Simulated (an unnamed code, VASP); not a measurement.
**Si7Ge3 (amorphous Si0.7Ge0.3): VASP beside the unnamed code**

Wanted: the spread between two codes on one cell, functional and k mesh. Of the first pair: The cell is taken from a series of runs on this material, whose earlier steps may have relaxed, scaled, displaced or heated it; both programs get it as it stands.

Main program and level: unnamed code; plane waves, with VASP 6.6.1 beside it; PBE.

**1. The starting structure**

The cell holds 120 atoms: 84 Si and 36 Ge. Its edges and angles: a = 13.770 Å, b = 13.770 Å, c = 13.770 Å, α = 90.0°, β = 90.0°, γ = 90.0°. As first built, before any earlier steps moved the atoms or strained the cell (in the runner's words): 120 atoms (84 Si, 36 Ge) placed at random at 3.16 g/cm^3, melted at 3500 K for 10 ps at fixed volume with the Tersoff potential (Tersoff, Phys. Rev. B 39, 5566 (1989)). Quenched from 3500 K to 700 K at 10 K/ps and fixed volume, held 5 ps, then minimised at fixed cell.

**2. The unnamed code: single point, PBE, pair 1**

The unnamed code runs on its PAW soft_1 files.

A single point takes one fixed geometry, so differences don't come from the geometry; what else differs is listed under the comparison.

input.yaml reads:

```yaml
crystal:
  lattice:
    - [13.7704, 0.0, 0.0]
    - [0.0, 13.7704, 0.0]
    - [0.0, 0.0, 13.7704]
  atoms:
    - { symbol: Si, position: [0.06636, 0.00199, 0.48134] }
    - { symbol: Si, position: [0.50147, 0.29499, 0.40504] }
    - { symbol: Si, position: [0.18583, 0.32862, 0.65646] }
    - { symbol: Si, position: [0.61646, 0.05023, 0.46969] }
    - { symbol: Si, position: [0.00052, 0.96703, 0.79019] }
    - { symbol: Si, position: [0.25753, 0.67364, 0.89681] }
    - { symbol: Si, position: [0.35666, 0.0121, 0.59822] }
    - { symbol: Si, position: [0.7806, 0.10504, 0.43218] }
    - { symbol: Si, position: [0.71588, 0.9556, 0.74856] }
    - { symbol: Si, position: [0.28443, 0.49905, 0.90623] }
    - { symbol: Si, position: [0.34637, 0.9634, 0.87607] }
    - { symbol: Si, position: [0.86504, 0.30946, 0.71627] }
    - { symbol: Si, position: [0.04184, 0.12992, 0.77644] }
    - { symbol: Si, position: [0.88191, 0.43306, 0.0068] }
    - { symbol: Si, position: [0.93167, 0.74415, 0.9627] }
    - { symbol: Si, position: [0.09137, 0.65307, 0.35936] }
    - { symbol: Si, position: [0.03601, 0.66798, 0.07623] }
    - { symbol: Si, position: [0.3348, 0.54864, 0.59044] }
    - { symbol: Si, position: [0.37454, 0.38586, 0.81148] }
    - { symbol: Si, position: [0.26124, 0.01471, 0.73968] }
    - { symbol: Si, position: [0.01035, 0.01822, 0.31883] }
    - { symbol: Si, position: [0.25236, 0.97704, 0.02203] }
    - { symbol: Si, position: [0.24482, 0.72259, 0.38554] }
    - { symbol: Si, position: [0.77171, 0.2605, 0.35857] }
    - { symbol: Si, position: [0.24671, 0.85433, 0.27537] }
    - { symbol: Si, position: [0.56897, 0.69912, 0.23545] }
    - { symbol: Si, position: [0.03366, 0.50128, 0.02638] }
    - { symbol: Si, position: [0.51631, 0.81795, 0.47276] }
    - { symbol: Si, position: [0.44438, 0.78323, 0.03771] }
    - { symbol: Si, position: [0.99559, 0.20097, 0.92464] }
[... 84 atom lines left out ...]
    - { symbol: Ge, position: [0.63716, 0.79496, 0.77511] }
    - { symbol: Ge, position: [0.64619, 0.39151, 0.36715] }
    - { symbol: Ge, position: [0.36168, 0.12767, 0.25654] }
    - { symbol: Ge, position: [0.93102, 0.52154, 0.51528] }
    - { symbol: Ge, position: [0.47033, 0.59585, 0.69261] }
    - { symbol: Ge, position: [0.21133, 0.1879, 0.76675] }
kpoints:
  mp_grid: { grid: [1, 1, 1] }
hamiltonian:
  xc: pbe
  pseudopotentials: { kind: paw, paw: { folder: soft_1 } }
scf:
  occupations: { method: gaussian, width: 0.05 }
output:
  forces: true
```

Command:

```console
$ dft run input.yaml --threads 4 --pin off --max-ram 15872MiB --backend cpu --events-out ev --progress --plain --runs-dir out
```

Numbers of over 12 decimals in the logs are rounded to 6 here.

Output:

```text
Engine: dft, x86_64-unknown-linux-gnu
Pseudopotentials: kind: paw
Pseudopotential: Si, paw, valence charge 4, recommended cutoff 420 eV (normal), soft_1/Si.paw
Pseudopotential: Ge, paw, valence charge 14, recommended cutoff 420 eV (normal), soft_1/Ge.paw
Functional definition: PBE
  parameter kappa = 0.804
  parameter beta = 0.066725
  exchange = pbe_x(kappa = kappa, mu = beta*pi^2/3)
  correlation = pbe_c(beta = beta)
Crystal: 120 atoms, lattice volume = 2611.197 Å³
Basis set: ecut = 420 eV, 50883 PW (Γ), exchange–correlation on 192×192×192 points (8 copies of the dense FFT grid, shifted against one another)
Bands: 540, of which v1, the nominal top of the filled ones, is band 420 counted from 1 (419 counted from 0)
Symmetry: 1 space group operations
Space group: P1 (ITA 1), of the structure as read, at distance tolerance 1.4e-4 Å
k-points: 1
Non-local potential: Si, projectors of the file, l = 0: 2, l = 1: 2, l = 2: 1
Non-local potential: Ge, projectors of the file, l = 0: 2, l = 1: 2, l = 2: 3, l = 3: 1
PAW form: soft (Blöchl's): semilocal exchange-correlation on the pseudo side does not see the compensation charge
PAW one-centre angular grid: Si, 110 points (default); XC on 64 Gauss nodes
PAW one-centre angular grid: Ge, 590 points (default); XC on 64 Gauss nodes
Initial density: superposition of atomic densities (chi_scale 0.1, normalization cell, long waves kept (reshape's long-wave potential 0.22 eV rms))
Initial wavefunctions: pseudopotential atomic-orbital guess
Functional: x = pbe(κ = 0.804, μ = 0.219515), c = pbe(β = 0.066725)
SCF iter   1: F=—  HF=-208012.421040 eV  |F-HF|=—  |Δ(HF+E_count)|=         —  Δρ=3.95e-2  dr2=6.85e1  ethr=3.10e-3  ⟨swp⟩=6.0  Hψ=2276  notcnv=0  defer=68
preconditioner: auto → Resta (q_TF=auto, 2.258 Å⁻¹)  ε∞=5.3  [insulator: Δε(μ)=0.068 eV  Ē_g=7.710 eV  σ=0.050 eV  W_gap=0.66  n_scr=484 (ndim 8)  ℏωp=15.9 eV  f_vac=0.004  D(μ)=28.55/eV (n_scr^D=122)  ε∞_Penn≈5.3]
SCF iter   2: F=—  HF=-208003.719043 eV  |F-HF|=—  |Δ(HF+E_count)|=    8.70e0  Δρ=2.31e-2  dr2=1.76e1  ethr=3.10e-3  ⟨swp⟩=3.0  Hψ=634  notcnv=0  defer=107
SCF iter   3: F=—  HF=-208000.497494 eV  |F-HF|=—  |Δ(HF+E_count)|=    3.22e0  Δρ=3.88e-3  dr2=7.39e-1  ethr=2.10e-3  ⟨swp⟩=4.0  Hψ=566  notcnv=0  defer=107
SCF iter   4: F=—  HF=-208000.450898 eV  |F-HF|=—  |Δ(HF+E_count)|=   4.66e-2  Δρ=1.90e-3  dr2=1.72e-1  ethr=8.80e-5  ⟨swp⟩=3.0  Hψ=1056  notcnv=0  defer=107
SCF iter   5: F=—  HF=-208000.432268 eV  |F-HF|=—  |Δ(HF+E_count)|=   1.86e-2  Δρ=8.45e-4  dr2=3.75e-2  ethr=2.05e-5  ⟨swp⟩=2.0  Hψ=853  notcnv=0  defer=53
automatic band count: iteration 5 solves 486 bands in place of 540: the levels show a gap, and the empty bands left out lie too high to hold charge; the band table lists the bands solved (type scf.n_extra_bands for more)
SCF iter   6: F=—  HF=-208000.463088 eV  |F-HF|=—  |Δ(HF+E_count)|=   3.08e-2  Δρ=2.65e-4  dr2=5.70e-3  ethr=4.47e-6  ⟨swp⟩=2.0  Hψ=854  notcnv=0  defer=53
SCF iter   7: F=—  HF=-208000.468373 eV  |F-HF|=—  |Δ(HF+E_count)|=   5.28e-3  Δρ=8.40e-5  dr2=5.61e-4  ethr=6.79e-7  ⟨swp⟩=2.0  Hψ=854  notcnv=0  defer=53
SCF iter   8: F=—  HF=-208000.469163 eV  |F-HF|=—  |Δ(HF+E_count)|=   7.90e-4  Δρ=3.07e-5  dr2=6.00e-5  ethr=6.68e-8  ⟨swp⟩=2.0  Hψ=854  notcnv=0  defer=53
SCF iter   9: F=—  HF=-208000.470131 eV  |F-HF|=—  |Δ(HF+E_count)|=   9.68e-4  Δρ=1.67e-5  dr2=1.26e-5  ethr=7.14e-9  ⟨swp⟩=2.0  Hψ=907  notcnv=0  defer=53
SCF iter  10: F=—  HF=-208000.470138 eV  |F-HF|=—  |Δ(HF+E_count)|=   7.26e-6  Δρ=6.59e-6  dr2=2.19e-6  ethr=1.50e-9  ⟨swp⟩=2.0  Hψ=854  notcnv=0  defer=53
SCF iter  11: F=—  HF=-208000.470140 eV  |F-HF|=—  |Δ(HF+E_count)|=   2.28e-6  Δρ=2.26e-6  dr2=3.21e-7  ethr=2.61e-10  ⟨swp⟩=2.0  Hψ=854  notcnv=0  defer=53
SCF iter  12: F=-208000.470141 eV  HF=-208000.470141 eV  |F-HF|=4.59e-8  |Δ(HF+E_count)|=   4.92e-7  Δρ=8.60e-7  dr2=4.74e-8  ethr=1.19e-11  ⟨swp⟩=4.0  Hψ=1505  notcnv=0
SCF 1 converged in 12 iterations: F = -208000.470141 eV  dr2 = 4.74e-8
  greatest PAW one-centre occupation: 0.998 electrons in one spin orbital (limit 2), on the Ge atom at site 91 (counted from 0), in its partial waves of l = 2
SCF converged after 12 iterations
Free energy (F): -208000.470141 eV
Harris-Foulkes:  -208000.470141 eV  (|F-HF|=4.59e-8)
Internal energy: -208000.433311 eV  (E = F + TS)
E sigma→0 (E₀):  -208000.451726 eV
Entropy (-TS):   -0.036830 eV (-0.307 meV/atom)
Fermi energy:    6.597733 eV
--- Per-component energies (eV) ---
  E_band       = -5788.456710
  E_kinetic    = 6682.051632
  E_local      = -109615.602275  (includes V_loc(G=0)·N_el)
  E_nonlocal   = 9712.217586
  E_hartree    = 52159.797079
  E_xc         = -7289.048717
  E_vxc        = -6309.838851  (∫ρ·V_xc dr)
  E_paw        = -115416.037250  (= ΣΔE_a)
  E_vpaw       = -10576.887453  (= ΣTr[D̂ρ^β])
  E_aug_tail   = 0.003851  (compensation charges beyond the density's cutoff)
  E_ewald      = -44233.815217
  E_smearing   = -0.036830  (= −TS)
  E_closure    = -0.000000  (closes the sum)
  Σ components = -208000.470141   (vs F -208000.470141, Δ=0.00e0)
--- Forces (eV/Å), atoms counted from 1 ---
  atom   1  Si    -0.08337968     0.16896709     0.00276841
  atom   2  Si    -0.03482414    -0.14510636    -0.42599640
  atom   3  Si     0.12682058     0.03657285    -0.25708890
  atom   4  Si    -0.06393271    -0.36360147    -0.04991082
  atom   5  Si     0.17442737    -0.21352593     0.18654022
  atom   6  Si     0.27498394    -0.19859421     0.20946148
  atom   7  Si    -0.12468357    -0.04378406     0.01868818
  atom   8  Si    -0.30264530     0.42860685    -0.19024972
  atom   9  Si     0.18144530    -0.31901364     0.02996054
  atom  10  Si    -0.23452790    -0.17145621    -0.24515709
  atom  11  Si    -0.04677203     0.14057212    -0.05847310
  atom  12  Si    -0.06909292    -0.04941801     0.38069907
  atom  13  Si    -0.27697111    -0.07063050     0.24738733
  atom  14  Si     0.02803664     0.24644962    -0.09440411
  atom  15  Si    -0.00622609     0.44885558    -0.28293347
  atom  16  Si    -0.00181090     0.29127450     0.09477506
  atom  17  Si     0.19845735    -0.27006623     0.11937866
  atom  18  Si    -0.13584865    -0.13134327     0.26058673
  atom  19  Si     0.22031868     0.09575070    -0.25732159
  atom  20  Si     0.19816260    -0.04248093    -0.06366978
  atom  21  Si     0.00017248    -0.13014354     0.12522946
  atom  22  Si    -0.31900583     0.25537748    -0.14910141
  atom  23  Si     0.26185022    -0.15150175    -0.00678040
  atom  24  Si    -0.00947365    -0.11174773    -0.13417470
[...]
atom 113  Ge    -0.05154008     0.07623174     0.48502841
  atom 114  Ge    -0.01666136     0.14661148    -0.15713815
  atom 115  Ge     0.08341677     0.54900559     0.21085540
  atom 116  Ge     0.20102295     0.22663146     0.12680701
  atom 117  Ge     0.11455008    -0.23820558     0.36658316
  atom 118  Ge    -0.40470952     0.03383420     0.07431545
  atom 119  Ge     0.23327802     0.11991342     0.13347181
  atom 120  Ge     0.34052262    -0.30702812    -0.41769584
  max |Σ_I F_I| component: 3.17e-5 eV/Å
```

It took 30 s on 4 threads of Intel Xeon Platinum 8488C (Sapphire Rapids), shared host; peak memory 3.7 GiB.

Reading the cycles: dr2 is the Hartree energy of the density residual (eV), the measure of convergence; HF is the Harris–Foulkes estimate of the energy, which meets the free energy F at convergence.

**3. VASP: single point, PBE, pair 1**

The same cell, functional, mesh and smearing now go to VASP, with its own data sets.

Lines of VASP's logs that name or quote its potential files are left out.

INCAR reads:

```
SYSTEM = Si7Ge3
PREC = Accurate
ENCUT = 410
EDIFF = 1E-06
NELM = 120
ISMEAR = 0
SIGMA = 0.05
LREAL = Auto
ALGO = Normal
GGA = PE
NBANDS = 512
LORBIT = 11
LWAVE = .FALSE.
LCHARG = .FALSE.
ISIF = 2
LASPH = .TRUE.
GGA_COMPAT = .FALSE.
NCORE = 4
```

POSCAR reads:

```
Si7Ge3
1.0
   13.7704000000      0.0000000000      0.0000000000
    0.0000000000     13.7704000000      0.0000000000
    0.0000000000      0.0000000000     13.7704000000
Si Ge
84 36
Direct
    0.0663600000      0.0019900000      0.4813400000
    0.5014700000      0.2949900000      0.4050400000
    0.1858300000      0.3286200000      0.6564600000
    0.6164600000      0.0502300000      0.4696900000
    0.0005200000      0.9670300000      0.7901900000
    0.2575300000      0.6736400000      0.8968100000
    0.3566600000      0.0121000000      0.5982200000
    0.7806000000      0.1050400000      0.4321800000
    0.7158800000      0.9556000000      0.7485600000
    0.2844300000      0.4990500000      0.9062300000
    0.3463700000      0.9634000000      0.8760700000
    0.8650400000      0.3094600000      0.7162700000
    0.0418400000      0.1299200000      0.7764400000
    0.8819100000      0.4330600000      0.0068000000
    0.9316700000      0.7441500000      0.9627000000
    0.0913700000      0.6530700000      0.3593600000
    0.0360100000      0.6679800000      0.0762300000
    0.3348000000      0.5486400000      0.5904400000
    0.3745400000      0.3858600000      0.8114800000
    0.2612400000      0.0147100000      0.7396800000
    0.0103500000      0.0182200000      0.3188300000
    0.2523600000      0.9770400000      0.0220300000
    0.2448200000      0.7225900000      0.3855400000
    0.7717100000      0.2605000000      0.3585700000
    0.2467100000      0.8543300000      0.2753700000
    0.5689700000      0.6991200000      0.2354500000
    0.0336600000      0.5012800000      0.0263800000
    0.5163100000      0.8179500000      0.4727600000
    0.4443800000      0.7832300000      0.0377100000
    0.9955900000      0.2009700000      0.9246400000
[... 84 atom lines left out ...]
    0.6371600000      0.7949600000      0.7751100000
    0.6461900000      0.3915100000      0.3671500000
    0.3616800000      0.1276700000      0.2565400000
    0.9310200000      0.5215400000      0.5152800000
    0.4703300000      0.5958500000      0.6926100000
    0.2113300000      0.1879000000      0.7667500000
```

KPOINTS reads:

```
Automatic mesh
0
Gamma
1 1 1
0 0 0
```

PAW data sets: Si and Ge_d (PBE family, release 64).

Command:

```console
$ mpirun -np 16 vasp_gam
```

Output:

```text
[banner, memory and clock lines left out]
running   16 mpi-ranks, on    1 nodes
[...]
LDA part: xc-table for (Slater+PW92), standard interpolation
 POSCAR, INCAR and KPOINTS ok, starting setup
[...]
entering main loop
       N       E                     dE             d eps       ncg     rms          rms(c)
DAV:   1     0.150902793287E+05    0.15090E+05   -0.26624E+05  1192   0.294E+03
DAV:   2     0.278227149814E+04   -0.12308E+05   -0.11929E+05  1024   0.778E+02
DAV:   3    -0.155763569327E+03   -0.29380E+04   -0.27611E+04  1176   0.243E+02
DAV:   4    -0.576846836740E+03   -0.42108E+03   -0.40150E+03  1272   0.944E+01
[...]
DAV:  17    -0.590996647712E+03   -0.66548E-05   -0.20772E-05  1176   0.189E-02    0.345E-03
DAV:  18    -0.590996649327E+03   -0.16150E-05   -0.67157E-06   904   0.946E-03    0.177E-03
DAV:  19    -0.590996649892E+03   -0.56511E-06   -0.26959E-06   800   0.584E-03
   1 F= -.59099665E+03 E0= -.59097819E+03  d E =-.369294E-01
```

OUTCAR, selected parts (step 3):

```text
  FREE ENERGIE OF THE ION-ELECTRON SYSTEM (eV)
  ---------------------------------------------------
  free  energy   TOTEN  =      -590.9966498916 eV

  energy  without entropy=     -590.9597204643  energy(sigma->0) =     -590.97818518
```

The gap is under twice the smearing width, so the edge states are partly filled and the run can't tell a small gap from a semimetal.

**4. Comparison**

Known differences besides the potentials themselves: the cutoff is 420 eV in the unnamed code and 410 eV in VASP (PREC = Accurate, projectors in real space). Total energies have different zeros and are not compared.

Forces on 9 of the 120 atoms, those with the largest forces and the largest differences (eV/Å; atoms numbered as in POSCAR):

```csv
atom,"unnamed code x, y, z","VASP x, y, z"
Si50,"0.098, 0.577, -0.542","0.096, 0.577, -0.541"
Si52,"-0.728, 0.120, 0.009","-0.728, 0.120, 0.012"
Si58,"-0.022, 0.835, -0.358","-0.021, 0.835, -0.359"
Si67,"-0.253, -0.696, 0.423","-0.255, -0.697, 0.420"
Si81,"0.883, 0.213, 0.495","0.882, 0.213, 0.495"
Ge92,"-0.500, 0.316, 0.683","-0.508, 0.317, 0.687"
Ge95,"0.299, 0.381, -0.163","0.295, 0.385, -0.158"
Ge103,"0.402, -0.405, 0.400","0.399, -0.407, 0.397"
Ge117,"0.115, -0.238, 0.367","0.116, -0.248, 0.365"
```

The forces differ by 2.4 meV/Å r.m.s., which is 1.0 % of the r.m.s. force of 0.241 eV/Å (both taken over all components).

**5. The unnamed code: relaxation, PBE**

The two programs are compared at the cell with which this relaxation starts, whose forces are those of its first step. The cell compared in this pair holds 2435.00 Å³, against 2611.20 Å³ for the pair before.

The structure compared here is the start of the unnamed-code relaxation; VASP solves that cell, so the two are compared at the walk's first step.

input.yaml reads:

```yaml
crystal:
  lattice:
    - [13.29083, 0.13265, -0.01056]
    - [0.13265, 13.48189, 0.21645]
    - [-0.01056, 0.21645, 13.59408]
  atoms:
    - { symbol: Si, position: [0.05812, 0.00343, 0.48415] }
    - { symbol: Si, position: [0.50152, 0.31231, 0.39582] }
    - { symbol: Si, position: [0.18128, 0.32345, 0.65754] }
    - { symbol: Si, position: [0.59504, 0.05523, 0.44691] }
    - { symbol: Si, position: [0.00769, 0.9553, 0.78804] }
    - { symbol: Si, position: [0.26547, 0.66473, 0.89793] }
    - { symbol: Si, position: [0.35868, 0.01168, 0.59436] }
    - { symbol: Si, position: [0.76599, 0.10425, 0.432] }
    - { symbol: Si, position: [0.71712, 0.9522, 0.74147] }
    - { symbol: Si, position: [0.28067, 0.48902, 0.90312] }
    - { symbol: Si, position: [0.34598, 0.96519, 0.87532] }
    - { symbol: Si, position: [0.85741, 0.30306, 0.72249] }
    - { symbol: Si, position: [0.03826, 0.12116, 0.78152] }
    - { symbol: Si, position: [0.88331, 0.43894, 0.0053] }
    - { symbol: Si, position: [0.93425, 0.74857, 0.95694] }
    - { symbol: Si, position: [0.09401, 0.65624, 0.36153] }
    - { symbol: Si, position: [0.03585, 0.67146, 0.07934] }
    - { symbol: Si, position: [0.34002, 0.54592, 0.59031] }
    - { symbol: Si, position: [0.36757, 0.3797, 0.80267] }
    - { symbol: Si, position: [0.26334, 0.00866, 0.73356] }
    - { symbol: Si, position: [0.00573, 0.01161, 0.32246] }
    - { symbol: Si, position: [0.25264, 0.98105, 0.02186] }
    - { symbol: Si, position: [0.25245, 0.72068, 0.37981] }
    - { symbol: Si, position: [0.76498, 0.26186, 0.36164] }
    - { symbol: Si, position: [0.2538, 0.85296, 0.26619] }
    - { symbol: Si, position: [0.57049, 0.70497, 0.23459] }
    - { symbol: Si, position: [0.03306, 0.50842, 0.03159] }
    - { symbol: Si, position: [0.52704, 0.80244, 0.48029] }
    - { symbol: Si, position: [0.45022, 0.78545, 0.03115] }
    - { symbol: Si, position: [0.9796, 0.18908, 0.92263] }
[... 84 atom lines left out ...]
    - { symbol: Ge, position: [0.63894, 0.7981, 0.77971] }
    - { symbol: Ge, position: [0.65276, 0.40417, 0.36584] }
    - { symbol: Ge, position: [0.36709, 0.12858, 0.26396] }
    - { symbol: Ge, position: [0.92721, 0.51525, 0.51338] }
    - { symbol: Ge, position: [0.47622, 0.59676, 0.69146] }
    - { symbol: Ge, position: [0.20635, 0.17701, 0.76319] }
kpoints:
  mp_grid: { grid: [1, 1, 1] }
hamiltonian:
  xc: pbe
  pseudopotentials: { kind: paw, paw: { folder: soft_1 } }
scf:
  occupations: { method: gaussian, width: 0.05 }
output:
  forces: true
  eigenvalues: true
  stress: true
relax:
  f_tol: 0.05
  max_steps: 70
```

Command:

```console
$ dft run input.yaml --threads 4 --pin off --max-ram 15872MiB --backend cpu --events-out ev --progress --plain --runs-dir out
```

Output:

```text
Warning: output.stress: scf.convergence.dr2_threshold = 1e-7 eV (the SCF's general default) is looser than the 1.08e-8 eV advised for a printed stress (1e-10 eV for each atom of the cell: 120, of which 108 are counted). What an SCF threshold leaves in a stress goes as its square root, and in the free energy as the threshold itself, and one threshold admits the most on a small cell: [figures from the program's tests c [...]
[...]
Crystal: 120 atoms, lattice volume = 2434.998 Å³
[...]
- { symbol: Ge, position: [0.285556, 0.482333, 0.315348] }
    - { symbol: Ge, position: [0.595758, 0.084337, 0.725022] }
    - { symbol: Ge, position: [0.680947, 0.841576, 0.955147] }
    - { symbol: Ge, position: [0.848008, 0.375925, 0.162554] }
    - { symbol: Ge, position: [0.439757, 0.349406, 0.155775] }
    - { symbol: Ge, position: [0.119894, 0.288965, 0.929774] }
[...]
- { symbol: Ge, position: [0.366377, 0.128547, 0.264710] }
    - { symbol: Ge, position: [0.921449, 0.514290, 0.511981] }
    - { symbol: Ge, position: [0.476141, 0.596938, 0.691776] }
    - { symbol: Ge, position: [0.206481, 0.177702, 0.763341] }
```

Run time: 3 min. Hardware: 4 threads of Intel Xeon Platinum 8488C (Sapphire Rapids), shared host; peak memory 3.6 GiB.

(Part 1 of 2 ends here.)

[Lines on the potential files, build, host, timing and source positions are cut from VASP's logs without a mark.]

[Logs are printed without paths, hosts, clocks, repeated set-up lines and the standing remarks that a program may print on its own settings, such as how far it seeks lower states.]

[Hosts, paths, dates, database ids (printed as entryN), source tags and the programs' standing remarks are cut or masked in the printed files.]

[VASP runs that did not converge can be left out without a line of their own.]
